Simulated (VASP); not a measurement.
# Which magnetic order does MnSb take?, part 2 of 3

Aim: compare collinear orders of MnSb. The start is a cell from a database of measured crystal structures.

VASP 6.6.1, plane waves and PAW; the level of theory is named at each step.

Still holding for the runs below: The magnetic state follows from one typed start and may not be the lowest. The k-mesh is coarse for a metal.

So far, largest spin moment in the PAW sphere (μB): step 2 (relax in the ferromagnetic state) 3.29. The relaxed cell has a = 4.104, c = 5.632 Å (conventional setting).

The database entry behind the starting cell differs from later determinations by our own check (a about 0.5 % long), so it need not match the best structure at ambient conditions.

## (3) Magnetic order, start order fm, signs ++++

This step: PBE, spin-polarised, from parallel moments; plane waves and PAW (Sb, Mn) (VASP 6.6.1).

Each run starts from other signs of the moments at the same geometry and cutoff; gentle mixing helps it keep them. Any wave vector in a name is a fraction of the reciprocal vectors of the first cell as typed.

The input, INCAR:

```
SYSTEM = MnSb
PREC = Accurate
ENCUT = 350
EDIFF = 1E-06
NELM = 150
ISMEAR = 0
SIGMA = 0.05
LREAL = .FALSE.
ALGO = Normal
GGA = PE
NBANDS = 38
ISPIN = 2
MAGMOM = 0 0 0 0 4 4 4 4
LASPH = .TRUE.
LMAXMIX = 4
LORBIT = 11
LWAVE = .FALSE.
LCHARG = .TRUE.
AMIX = 0.2
BMIX = 1E-04
AMIX_MAG = 0.8
BMIX_MAG = 1E-04
```

The input, POSCAR:

```
MnSb
1.0
    4.1036164698      0.0000000000      0.0000000000
   -2.0518082349      3.5538361103      0.0000000000
    0.0000000000      0.0000000000     11.2632885427
Sb Mn
4 4
Direct
    0.6666666667      0.3333333333      0.3750000000
    0.6666666667      0.3333333333      0.8750000000
    0.3333333333      0.6666666667      0.1250000000
    0.3333333333      0.6666666667      0.6250000000
    0.0000000000      0.0000000000      0.2500000000
    0.0000000000      0.0000000000      0.7500000000
    0.0000000000      0.0000000000      0.0000000000
    0.0000000000      0.0000000000      0.5000000000
```

The input, KPOINTS:

```
Automatic mesh
0
Gamma
5 5 2
0 0 0
```

The projector-augmented-wave data sets are Sb and Mn (PBE family, release 64).

Launch:

```console
mpirun -np 1 vasp_std
```

The program printed:

```text
[... set-up lines as in an earlier step ...]
 entering main loop
       N       E                     dE             d eps       ncg     rms          rms(c)
DAV:   1     0.299986462085E+03    0.29999E+03   -0.13468E+04  1520   0.876E+02
DAV:   2    -0.288010706667E+02   -0.32879E+03   -0.31036E+03  1520   0.282E+02
DAV:   3    -0.552744343389E+02   -0.26473E+02   -0.24331E+02  2262   0.871E+01
DAV:   4    -0.563572871108E+02   -0.10829E+01   -0.10665E+01  2280   0.204E+01
DAV:   5    -0.563798011503E+02   -0.22514E-01   -0.22494E-01  2336   0.279E+00    0.196E+01
DAV:   6    -0.530873606190E+02    0.32924E+01   -0.23263E+01  2348   0.545E+01    0.128E+01
DAV:   7    -0.527505930151E+02    0.33677E+00   -0.18871E+00  2350   0.168E+01    0.871E+00
DAV:   8    -0.527471463035E+02    0.34467E-02   -0.32610E-01  2256   0.379E+00    0.621E+00
DAV:   9    -0.526975758023E+02    0.49571E-01   -0.25987E-01  2290   0.440E+00    0.311E+00
DAV:  10    -0.527088791024E+02   -0.11303E-01   -0.53431E-02  2146   0.232E+00    0.725E-01
DAV:  11    -0.527047913447E+02    0.40878E-02   -0.74255E-03  2180   0.646E-01    0.298E-01
DAV:  12    -0.527051648892E+02   -0.37354E-03   -0.13625E-03  2244   0.257E-01    0.171E-01
DAV:  13    -0.527048311076E+02    0.33378E-03   -0.85737E-04  2076   0.255E-01    0.582E-02
DAV:  14    -0.527048561542E+02   -0.25047E-04   -0.10706E-04  2148   0.830E-02    0.293E-02
DAV:  15    -0.527048568157E+02   -0.66156E-06   -0.13017E-05  2066   0.305E-02    0.145E-02
DAV:  16    -0.527048572605E+02   -0.44481E-06   -0.21608E-06  1382   0.126E-02
   1 F= -.52704857E+02 E0= -.52702944E+02  d E =-.382603E-02  mag=    13.1051
```

The job ended after 77 s (1 MPI rank of AMD EPYC 9R45, shared host; peak memory 0.25 GiB).

Parts of OUTCAR (step 3):

```text
  LATTYP: Found a hexagonal cell.
 ALAT       =     4.1036164698
 C/A-ratio  =     2.7447225211

 Found     10 irreducible k-points:

   k-points           NKPTS =     10   k-points in BZ     NKDIM =     10   number of bands    NBANDS=     38

   dimension x,y,z NGX =    28 NGY =   28 NGZ =   70
   dimension x,y,z NGXF=    56 NGYF=   56 NGZF=  140

   ENCUT  =  350.0 eV  25.72 Ry    5.07 a.u.   6.26  6.26 17.18*2*pi/ulx,y,z

   NELECT =      48.0000    total number of electrons

 E-fermi :   7.3147

 spin component 1
 k-point     1 :       0.0000    0.0000    0.0000
  band No.  band energies     occupation
    ...
     23       5.5545      1.00000
     24       5.5545      1.00000
     25       6.9184      1.00000
     26       6.9184      1.00000
     27       7.0491      1.00000
     28       7.8260      0.00000
     29       7.8260      0.00000
     30       9.1781      0.00000
     31       9.1781      0.00000
     32       9.1781      0.00000
    ...

 k-point     2 :       0.2000   -0.0000    0.0000
  band No.  band energies     occupation
    ...
     25       5.8482      1.00000
     26       6.7824      1.00000
     27       6.7889      1.00000
     28       6.7889      1.00000
     29       6.8920      1.00000
     30       8.0140      0.00000
     31       8.0140      0.00000
     32       8.2522      0.00000
     33       8.4377      0.00000
     34       8.4377      0.00000
    ...

 k-point     3 :       0.4000    0.0000    0.0000
  band No.  band energies     occupation
    ...
     26       5.4645      1.00000
     27       5.4645      1.00000
     28       5.5488      1.00000
     29       6.0083      1.00000
     30       6.8660      1.00000
     31       7.6168      0.00000
     32       7.6168      0.00000
     33       8.4378      0.00000
     34       8.5430      0.00000
     35       8.5430      0.00000
    ...

 k-point     4 :       0.2000    0.2000    0.0000
  band No.  band energies     occupation
    ...
     27       6.0257      1.00000
     28       6.0257      1.00000
     29       6.4701      1.00000
     30       6.4701      1.00000
     31       6.5543      1.00000
     32       8.4904      0.00000
     33       8.5176      0.00000
     34       8.6917      0.00000
     35       9.3873      0.00000
     36       9.3873      0.00000
    ...

  Total       -0.0861453     -0.0861453     -0.0733335     -0.0000000      0.0000000      0.0000000
  in kB       -0.8402583     -0.8402583     -0.7152925     -0.0000000      0.0000000      0.0000000
  external PRESSURE =      -0.7986030 kB  Pullay stress =       0.0000000 kB

  energy-cutoff  :      350.00
  volume of cell :      164.26
      direct lattice vectors                 reciprocal lattice vectors
     4.103616470  0.000000000  0.000000000     0.243687491  0.140693038  0.000000000
    -2.051808235  3.553836110  0.000000000     0.000000000  0.281386077  0.000000000
     0.000000000  0.000000000 11.263288543     0.000000000  0.000000000  0.088784017

 POSITION                                       TOTAL-FORCE (eV/Angst)
 -----------------------------------------------------------------------------------
      2.05181      1.18461      4.22373        -0.000000      0.000000     -0.000000
      2.05181      1.18461      9.85538        -0.000000     -0.000000     -0.000000
     -0.00000      2.36922      1.40791         0.000000     -0.000000     -0.000000
     -0.00000      2.36922      7.03956         0.000000     -0.000000     -0.000000
      0.00000      0.00000      2.81582        -0.000000      0.000000      0.000000
      0.00000      0.00000      8.44747        -0.000000      0.000000      0.000000
      0.00000      0.00000      0.00000        -0.000000      0.000000     -0.000000
      0.00000      0.00000      5.63164        -0.000000      0.000000     -0.000000
 -----------------------------------------------------------------------------------
    total drift:                               -0.000000      0.000000      0.000000

  FREE ENERGIE OF THE ION-ELECTRON SYSTEM (eV)
  ---------------------------------------------------
  free  energy   TOTEN  =       -52.7048572605 eV

  energy  without entropy=      -52.7010312287  energy(sigma->0) =      -52.70294424

 total charge
# of ion       s       p       d       tot
------------------------------------------
    1        1.142   1.280   0.046   2.468
    2        1.142   1.280   0.046   2.468
    3        1.142   1.280   0.046   2.468
    4        1.142   1.280   0.046   2.468
    5        0.287   0.281   5.043   5.611
    6        0.287   0.281   5.043   5.611
    7        0.287   0.281   5.043   5.611
    8        0.287   0.281   5.043   5.611
--------------------------------------------------
tot          5.715   6.242  20.357  32.314

 magnetization (x)
# of ion       s       p       d       tot
------------------------------------------
    1        0.013  -0.140   0.007  -0.120
    2        0.013  -0.140   0.007  -0.120
    3        0.013  -0.140   0.007  -0.120
    4        0.013  -0.140   0.007  -0.120
    5        0.037   0.025   3.233   3.295
    6        0.037   0.025   3.233   3.295
    7        0.037   0.025   3.233   3.295
    8        0.037   0.025   3.233   3.295
--------------------------------------------------
tot          0.200  -0.460  12.958  12.699

[... 2 parts as in an earlier step ...]

[... 11 further parts left out ...]
```

Numbers from this step:

```yaml
electronic_cycles: 16
free_energy_toten: -52.7049 eV
energy_at_zero_smearing: -52.7029 eV
fermi_energy: 7.315 eV
moment_of_the_cell_from_the_last_line_of_the_log: 13.11 μB
```

Spin density in the ac plane at fractional y = 0.000, with atoms of Mn within 0.2 Å of it.

Values in e/Å³, 24 rows by 14 columns, each cell a mean:
```
2.6 1.8 0.6 0.2 0.0 0.0 0.0 0.0 0.0 0.0 0.1 0.2 1.0 2.1
0.4 0.3 0.1 0.0 0.0 0.0 0.0 0.0 0.0 0.0 0.0 0.1 0.2 0.3
0.0 0.0 0.0 0.0 0.0 0.0 0.0 0.0 0.0 0.0 0.0 0.0 0.0 0.0
0.1 0.1 0.0 0.0 0.0 0.0 0.0 0.0 0.0 0.0 0.0 0.0 0.0 0.1
1.0 0.7 0.2 0.1 0.0 0.0 0.0 0.0 0.0 0.0 0.0 0.1 0.4 0.8
3.7 2.6 0.8 0.2 0.1 0.0 0.0 0.0 0.0 0.0 0.1 0.3 1.4 3.0
2.7 1.9 0.6 0.2 0.0 0.0 0.0 0.0 0.0 0.0 0.1 0.2 1.0 2.1
0.4 0.3 0.1 0.0 0.0 0.0 0.0 0.0 0.0 0.0 0.0 0.1 0.2 0.3
0.0 0.0 0.0 0.0 0.0 0.0 0.0 0.0 0.0 0.0 0.0 0.0 0.0 0.0
0.1 0.0 0.0 0.0 0.0 0.0 0.0 0.0 0.0 0.0 0.0 0.0 0.0 0.1
1.1 0.7 0.2 0.1 0.0 0.0 0.0 0.0 0.0 0.0 0.0 0.1 0.4 0.8
3.7 2.6 0.8 0.2 0.1 0.0 0.0 0.0 0.0 0.0 0.1 0.3 1.4 3.0
2.7 1.9 0.6 0.2 0.0 0.0 0.0 0.0 0.0 0.0 0.1 0.2 1.0 2.2
0.4 0.3 0.1 0.0 0.0 0.0 0.0 0.0 0.0 0.0 0.0 0.1 0.2 0.3
0.0 0.0 0.0 0.0 0.0 0.0 0.0 0.0 0.0 0.0 0.0 0.0 0.0 0.0
0.1 0.0 0.0 0.0 0.0 0.0 0.0 0.0 0.0 0.0 0.0 0.0 0.0 0.0
1.1 0.8 0.3 0.1 0.0 0.0 0.0 0.0 0.0 0.0 0.0 0.1 0.4 0.9
3.7 2.6 0.8 0.2 0.1 0.0 0.0 0.0 0.0 0.0 0.1 0.3 1.4 3.0
2.7 1.9 0.6 0.2 0.0 0.0 0.0 0.0 0.0 0.0 0.1 0.2 1.0 2.2
0.4 0.3 0.1 0.0 0.0 0.0 0.0 0.0 0.0 0.0 0.0 0.1 0.2 0.3
0.0 0.0 0.0 0.0 0.0 0.0 0.0 0.0 0.0 0.0 0.0 0.0 0.0 0.0
0.1 0.1 0.0 0.0 0.0 0.0 0.0 0.0 0.0 0.0 0.0 0.0 0.0 0.1
1.1 0.8 0.3 0.1 0.0 0.0 0.0 0.0 0.0 0.0 0.0 0.1 0.4 0.9
3.7 2.6 0.8 0.2 0.1 0.0 0.0 0.0 0.0 0.0 0.1 0.3 1.4 3.0
```
Columns run along a (4.1 Å), rows up along c (11.3 Å). Atoms in or near the plane, at fractional coordinates: Mn at (0.00, 0.25), Mn at (0.00, 0.75), Mn at (0.00, 0.00), Mn at (0.00, 0.50).

Valence density in the ac plane at fractional y = 0.000, with atoms of Mn within 0.2 Å of it. It is the smooth field of the valence electrons, not physical close to the nuclei.

Ten steps, logarithmic in the rise over the least value, from '_' (0.1 e/Å³) to '@' (5.4 e/Å³), each cell a mean:
```
@@%%++--..__________::--##%%
++==--::..............::--++
::::......::::::::......::::
--::::......::::........::--
##**==::..............::++**
@@@@**--..__________::==##@@
@@%%++--..__________::--##%%
++==--::..............::--++
::::......::::::::........::
--::::......::::........::::
##**==::..............::++##
@@@@**--..__________::==##@@
@@%%++--..__________::--##%%
++==--::..............::--++
::::......::::::::........::
--::::......::::::......::::
##**==::..............::++##
@@@@**--..__________::==##@@
@@%%++--..__________::--##%%
++==--::..............::--++
::::......::::::::......::::
--::::......::::........::--
##**==::..............::++##
@@@@**--..__________::==##@@
```
Columns run along a (4.1 Å), rows up along c (11.3 Å). Atoms in or near the plane, at fractional coordinates: Mn at (0.00, 0.25), Mn at (0.00, 0.75), Mn at (0.00, 0.00), Mn at (0.00, 0.50).

The largest moment at the end is 3.29 μB, and the moments of the cell sum to 13.11 μB.

## (4) Magnetic order, start order AFM 1, signs ++--

This step: PBE, spin-polarised, from moments of both signs; plane waves and PAW (Sb, Mn) (VASP 6.6.1).

INCAR, as its differences from that of step 3:

```diff
@@ -12,3 +12,3 @@
 ISPIN = 2
-MAGMOM = 0 0 0 0 4 4 4 4
+MAGMOM = 0 0 0 0 4 4 -4 -4
 LASPH = .TRUE.
```

POSCAR is that of step 3.

KPOINTS is that of step 3.

Launch:

```console
mpirun -np 1 vasp_std
```

The program printed:

```text
[... set-up lines as in an earlier step ...]
 entering main loop
       N       E                     dE             d eps       ncg     rms          rms(c)
DAV:   1     0.300067703435E+03    0.30007E+03   -0.13070E+04  1520   0.858E+02
DAV:   2    -0.291045686134E+02   -0.32917E+03   -0.30886E+03  1520   0.283E+02
DAV:   3    -0.553542037217E+02   -0.26250E+02   -0.24082E+02  2262   0.900E+01
DAV:   4    -0.564991553749E+02   -0.11450E+01   -0.11188E+01  2312   0.222E+01
DAV:   5    -0.565260978374E+02   -0.26942E-01   -0.26885E-01  2366   0.361E+00    0.196E+01
DAV:   6    -0.527452935176E+02    0.37808E+01   -0.22285E+01  2348   0.583E+01    0.123E+01
DAV:   7    -0.523366232350E+02    0.40867E+00   -0.22537E+00  2370   0.193E+01    0.826E+00
DAV:   8    -0.523370160651E+02   -0.39283E-03   -0.34060E-01  2244   0.321E+00    0.575E+00
DAV:   9    -0.522975053524E+02    0.39511E-01   -0.26807E-01  2466   0.589E+00    0.257E+00
DAV:  10    -0.523087852587E+02   -0.11280E-01   -0.37311E-02  2090   0.189E+00    0.984E-01
DAV:  11    -0.523015482949E+02    0.72370E-02   -0.14299E-02  2152   0.963E-01    0.281E-01
DAV:  12    -0.523018462501E+02   -0.29796E-03   -0.25918E-03  2194   0.378E-01    0.110E-01
DAV:  13    -0.523018590314E+02   -0.12781E-04   -0.46850E-04  1900   0.247E-01    0.606E-02
DAV:  14    -0.523018673820E+02   -0.83506E-05   -0.41277E-05  1984   0.522E-02    0.309E-02
DAV:  15    -0.523018703428E+02   -0.29608E-05   -0.50796E-06  1724   0.177E-02    0.205E-02
DAV:  16    -0.523018727472E+02   -0.24044E-05   -0.34042E-06  1564   0.149E-02    0.101E-02
DAV:  17    -0.523018713399E+02    0.14073E-05   -0.35139E-07  1030   0.794E-03    0.297E-03
DAV:  18    -0.523018707217E+02    0.61822E-06   -0.17103E-07   994   0.484E-03
   1 F= -.52301871E+02 E0= -.52300604E+02  d E =-.253344E-02  mag=    -0.0000
```

Elapsed: 81 s, on 1 MPI rank; peak memory 0.25 GiB.

OUTCAR, selected parts (step 4):

```text
 Found     10 irreducible k-points:

   NELECT =      48.0000    total number of electrons

 E-fermi :   7.3330

 spin component 1
 k-point     1 :       0.0000    0.0000    0.0000
  band No.  band energies     occupation
    ...
     17       5.5281      1.00000
     18       5.5281      1.00000
     19       6.4477      1.00000
     20       6.4477      1.00000
     21       6.7774      1.00000
     22       7.7150      0.00000
     23       7.7150      0.00000
     24       7.8712      0.00000
     25       7.8712      0.00000
     26       8.0148      0.00000
    ...

 k-point     2 :       0.2000   -0.0000    0.0000
  band No.  band energies     occupation
    ...
     19       5.8407      1.00000
     20       6.2014      1.00000
     21       6.4067      1.00000
     22       6.5281      1.00000
     23       7.2307      0.99810
     24       7.3658      0.17728
     25       7.8539      0.00000
     26       7.9537      0.00000
     27       8.0645      0.00000
     28       8.2934      0.00000
    ...

 k-point     3 :       0.4000    0.0000    0.0000
  band No.  band energies     occupation
    ...
     20       5.3939      1.00000
     21       5.4778      1.00000
     22       5.8568      1.00000
     23       6.9034      1.00000
     24       7.0780      1.00000
     25       7.4446      0.00080
     26       7.5511      0.00000
     27       8.0474      0.00000
     28       8.2241      0.00000
     29       8.2474      0.00000
    ...

 k-point     4 :       0.2000    0.2000    0.0000
  band No.  band energies     occupation
    ...
     20       5.5704      1.00000
     21       5.6595      1.00000
     22       6.4694      1.00000
     23       6.7786      1.00000
     24       7.0014      1.00000
     25       7.6018      0.00000
     26       7.6445      0.00000
     27       8.0432      0.00000
     28       8.0842      0.00000
     29       8.2091      0.00000
    ...

  Total       -1.7127179     -1.7127179      0.3218299     -0.0000000      0.0000000      0.0000000
  in kB      -16.7057916    -16.7057916      3.1391176     -0.0000000      0.0000000      0.0000000
  external PRESSURE =     -10.0908219 kB  Pullay stress =       0.0000000 kB

 POSITION                                       TOTAL-FORCE (eV/Angst)
 -----------------------------------------------------------------------------------
      2.05181      1.18461      4.22373         0.000000     -0.000000      0.000000
      2.05181      1.18461      9.85538         0.000000     -0.000000      0.000000
     -0.00000      2.36922      1.40791        -0.000000      0.000000      0.000000
     -0.00000      2.36922      7.03956        -0.000000     -0.000000      0.000000
      0.00000      0.00000      2.81582        -0.000000      0.000000     -0.000000
      0.00000      0.00000      8.44747        -0.000000      0.000000     -0.000000
      0.00000      0.00000      0.00000        -0.000000     -0.000000     -0.000000
      0.00000      0.00000      5.63164        -0.000000     -0.000000     -0.000000
 -----------------------------------------------------------------------------------
    total drift:                               -0.000000      0.000000      0.000000

  FREE ENERGIE OF THE ION-ELECTRON SYSTEM (eV)
  ---------------------------------------------------
  free  energy   TOTEN  =       -52.3018707217 eV

  energy  without entropy=      -52.2993372841  energy(sigma->0) =      -52.30060400

 total charge
# of ion       s       p       d       tot
------------------------------------------
    1        1.134   1.278   0.050   2.461
    2        1.134   1.278   0.050   2.461
    3        1.134   1.278   0.050   2.461
    4        1.134   1.278   0.050   2.461
    5        0.286   0.281   5.049   5.616
    6        0.286   0.281   5.049   5.616
    7        0.286   0.281   5.049   5.616
    8        0.286   0.281   5.049   5.616
--------------------------------------------------
tot          5.679   6.236  20.395  32.309

 magnetization (x)
# of ion       s       p       d       tot
------------------------------------------
    1        0.000   0.000   0.000   0.000
    2        0.000   0.000   0.000   0.000
    3        0.000   0.000   0.000   0.000
    4        0.000   0.000   0.000   0.000
    5        0.039   0.040   3.103   3.182
    6        0.039   0.040   3.103   3.182
    7       -0.039  -0.040  -3.103  -3.182
    8       -0.039  -0.040  -3.103  -3.182
--------------------------------------------------
tot         -0.000  -0.000   0.000   0.000

[... 9 parts as in an earlier step ...]

[... 4 further parts left out ...]
```

Numbers from this step:

```
electronic cycles       : 18
free energy (TOTEN)     : -52.3019 eV
energy at zero smearing : -52.3006 eV
Fermi energy            : 7.333 eV
```

Spin moment in the PAW sphere by atom:

```
atom  spin moment in the PAW sphere (μB)
 Sb1                                0.00
 Sb2                                0.00
 Sb3                                0.00
 Sb4                                0.00
 Mn5                                3.18
 Mn6                                3.18
 Mn7                               -3.18
 Mn8                               -3.18
```

Spin density in the ac plane at fractional y = 0.000, with atoms of Mn within 0.2 Å of it.

Values in e/Å³, 24 rows by 14 columns, each cell a mean:
```
-2.6 -1.8 -0.5 -0.2  0.0  0.0  0.0  0.0  0.0  0.0 -0.1 -0.2 -1.0 -2.0
-0.5 -0.3 -0.1 -0.1  0.0  0.0  0.0  0.0  0.0  0.0  0.0 -0.1 -0.2 -0.4
 0.0  0.0  0.0  0.0  0.0  0.0  0.0  0.0  0.0  0.0  0.0  0.0  0.0  0.0
 0.1  0.1  0.0  0.0  0.0  0.0  0.0  0.0  0.0  0.0  0.0  0.0  0.1  0.1
 1.1  0.7  0.2  0.1  0.0  0.0  0.0  0.0  0.0  0.0  0.0  0.1  0.4  0.9
 3.6  2.5  0.8  0.2  0.0  0.0  0.0  0.0  0.0  0.0  0.1  0.3  1.4  2.8
 2.6  1.8  0.6  0.2  0.0  0.0  0.0  0.0  0.0  0.0  0.1  0.2  1.0  2.1
 0.5  0.3  0.1  0.1  0.0  0.0  0.0  0.0  0.0  0.0  0.0  0.1  0.2  0.4
 0.0  0.0  0.0  0.0  0.0  0.0  0.0  0.0  0.0  0.0  0.0  0.0  0.0  0.0
-0.1 -0.1  0.0  0.0  0.0  0.0  0.0  0.0  0.0  0.0  0.0  0.0 -0.1 -0.1
-1.1 -0.7 -0.2 -0.1  0.0  0.0  0.0  0.0  0.0  0.0  0.0 -0.1 -0.4 -0.9
-3.6 -2.5 -0.8 -0.2  0.0  0.0  0.0  0.0  0.0  0.0 -0.1 -0.3 -1.3 -2.8
-2.6 -1.8 -0.6 -0.2  0.0  0.0  0.0  0.0  0.0  0.0 -0.1 -0.2 -1.0 -2.1
-0.4 -0.3 -0.1  0.0  0.0  0.0  0.0  0.0  0.0  0.0  0.0 -0.1 -0.2 -0.3
 0.0  0.0  0.0  0.0  0.0  0.0  0.0  0.0  0.0  0.0  0.0  0.0  0.0  0.0
 0.1  0.1  0.0  0.0  0.0  0.0  0.0  0.0  0.0  0.0  0.0  0.0  0.1  0.1
 1.1  0.8  0.2  0.1  0.0  0.0  0.0  0.0  0.0  0.0  0.0  0.1  0.4  0.9
 3.5  2.4  0.8  0.2  0.0  0.0  0.0  0.0  0.0  0.0  0.1  0.3  1.3  2.8
 2.6  1.8  0.6  0.2  0.0  0.0  0.0  0.0  0.0  0.0  0.1  0.2  1.0  2.1
 0.4  0.3  0.1  0.0  0.0  0.0  0.0  0.0  0.0  0.0  0.0  0.1  0.2  0.3
 0.0  0.0  0.0  0.0  0.0  0.0  0.0  0.0  0.0  0.0  0.0  0.0  0.0  0.0
-0.1 -0.1  0.0  0.0  0.0  0.0  0.0  0.0  0.0  0.0  0.0  0.0 -0.1 -0.1
-1.1 -0.8 -0.2 -0.1  0.0  0.0  0.0  0.0  0.0  0.0  0.0 -0.1 -0.4 -0.9
-3.6 -2.5 -0.8 -0.2  0.0  0.0  0.0  0.0  0.0  0.0 -0.1 -0.3 -1.3 -2.8
```
Columns run along a (4.1 Å), rows up along c (11.3 Å). Atoms in or near the plane, at fractional coordinates: Mn at (0.00, 0.25), Mn at (0.00, 0.75), Mn at (0.00, 0.00), Mn at (0.00, 0.50).

Valence density in the ac plane at fractional y = 0.000, with atoms of Mn within 0.2 Å of it. It is the smooth field of the valence electrons, not physical close to the nuclei.

Ten steps, logarithmic in the rise over the least value, from '0' (0.1 e/Å³) to '9' (5.4 e/Å³), each cell a mean:
```
98531000002378
54321111111235
22111222221112
32211122211122
76421111111256
99631000002479
98531000002378
54321111111235
22111222221112
22211122211122
76421111111356
99631000002479
98531000002378
54321111111234
22111222221112
22211122211122
76421111111357
99631000002479
98531000002378
54321111111234
22111222221112
32211122211122
76421111111356
99631000002479
```
Columns run along a (4.1 Å), rows up along c (11.3 Å). Atoms in or near the plane, at fractional coordinates: Mn at (0.00, 0.25), Mn at (0.00, 0.75), Mn at (0.00, 0.00), Mn at (0.00, 0.50).

The largest moment at the end is 3.18 μB, and the moments of the cell sum to 0.00 μB.

[end of part 2 of 3]

[Lines on the potential files, build, host, timing and source positions are cut from VASP's logs without a mark.]

[Logs are printed without paths, hosts, clocks, repeated set-up lines and the standing remarks that a program may print on its own settings, such as how far it seeks lower states.]

[Hosts, paths, dates, database ids (printed as entryN), source tags and the programs' standing remarks are cut or masked in the printed files.]

[In band tables of VASP the shares of atoms and orbitals are scaled to a sum of 1 inside the atoms' spheres.]

[Runs that stopped without an error message from VASP are left out.]
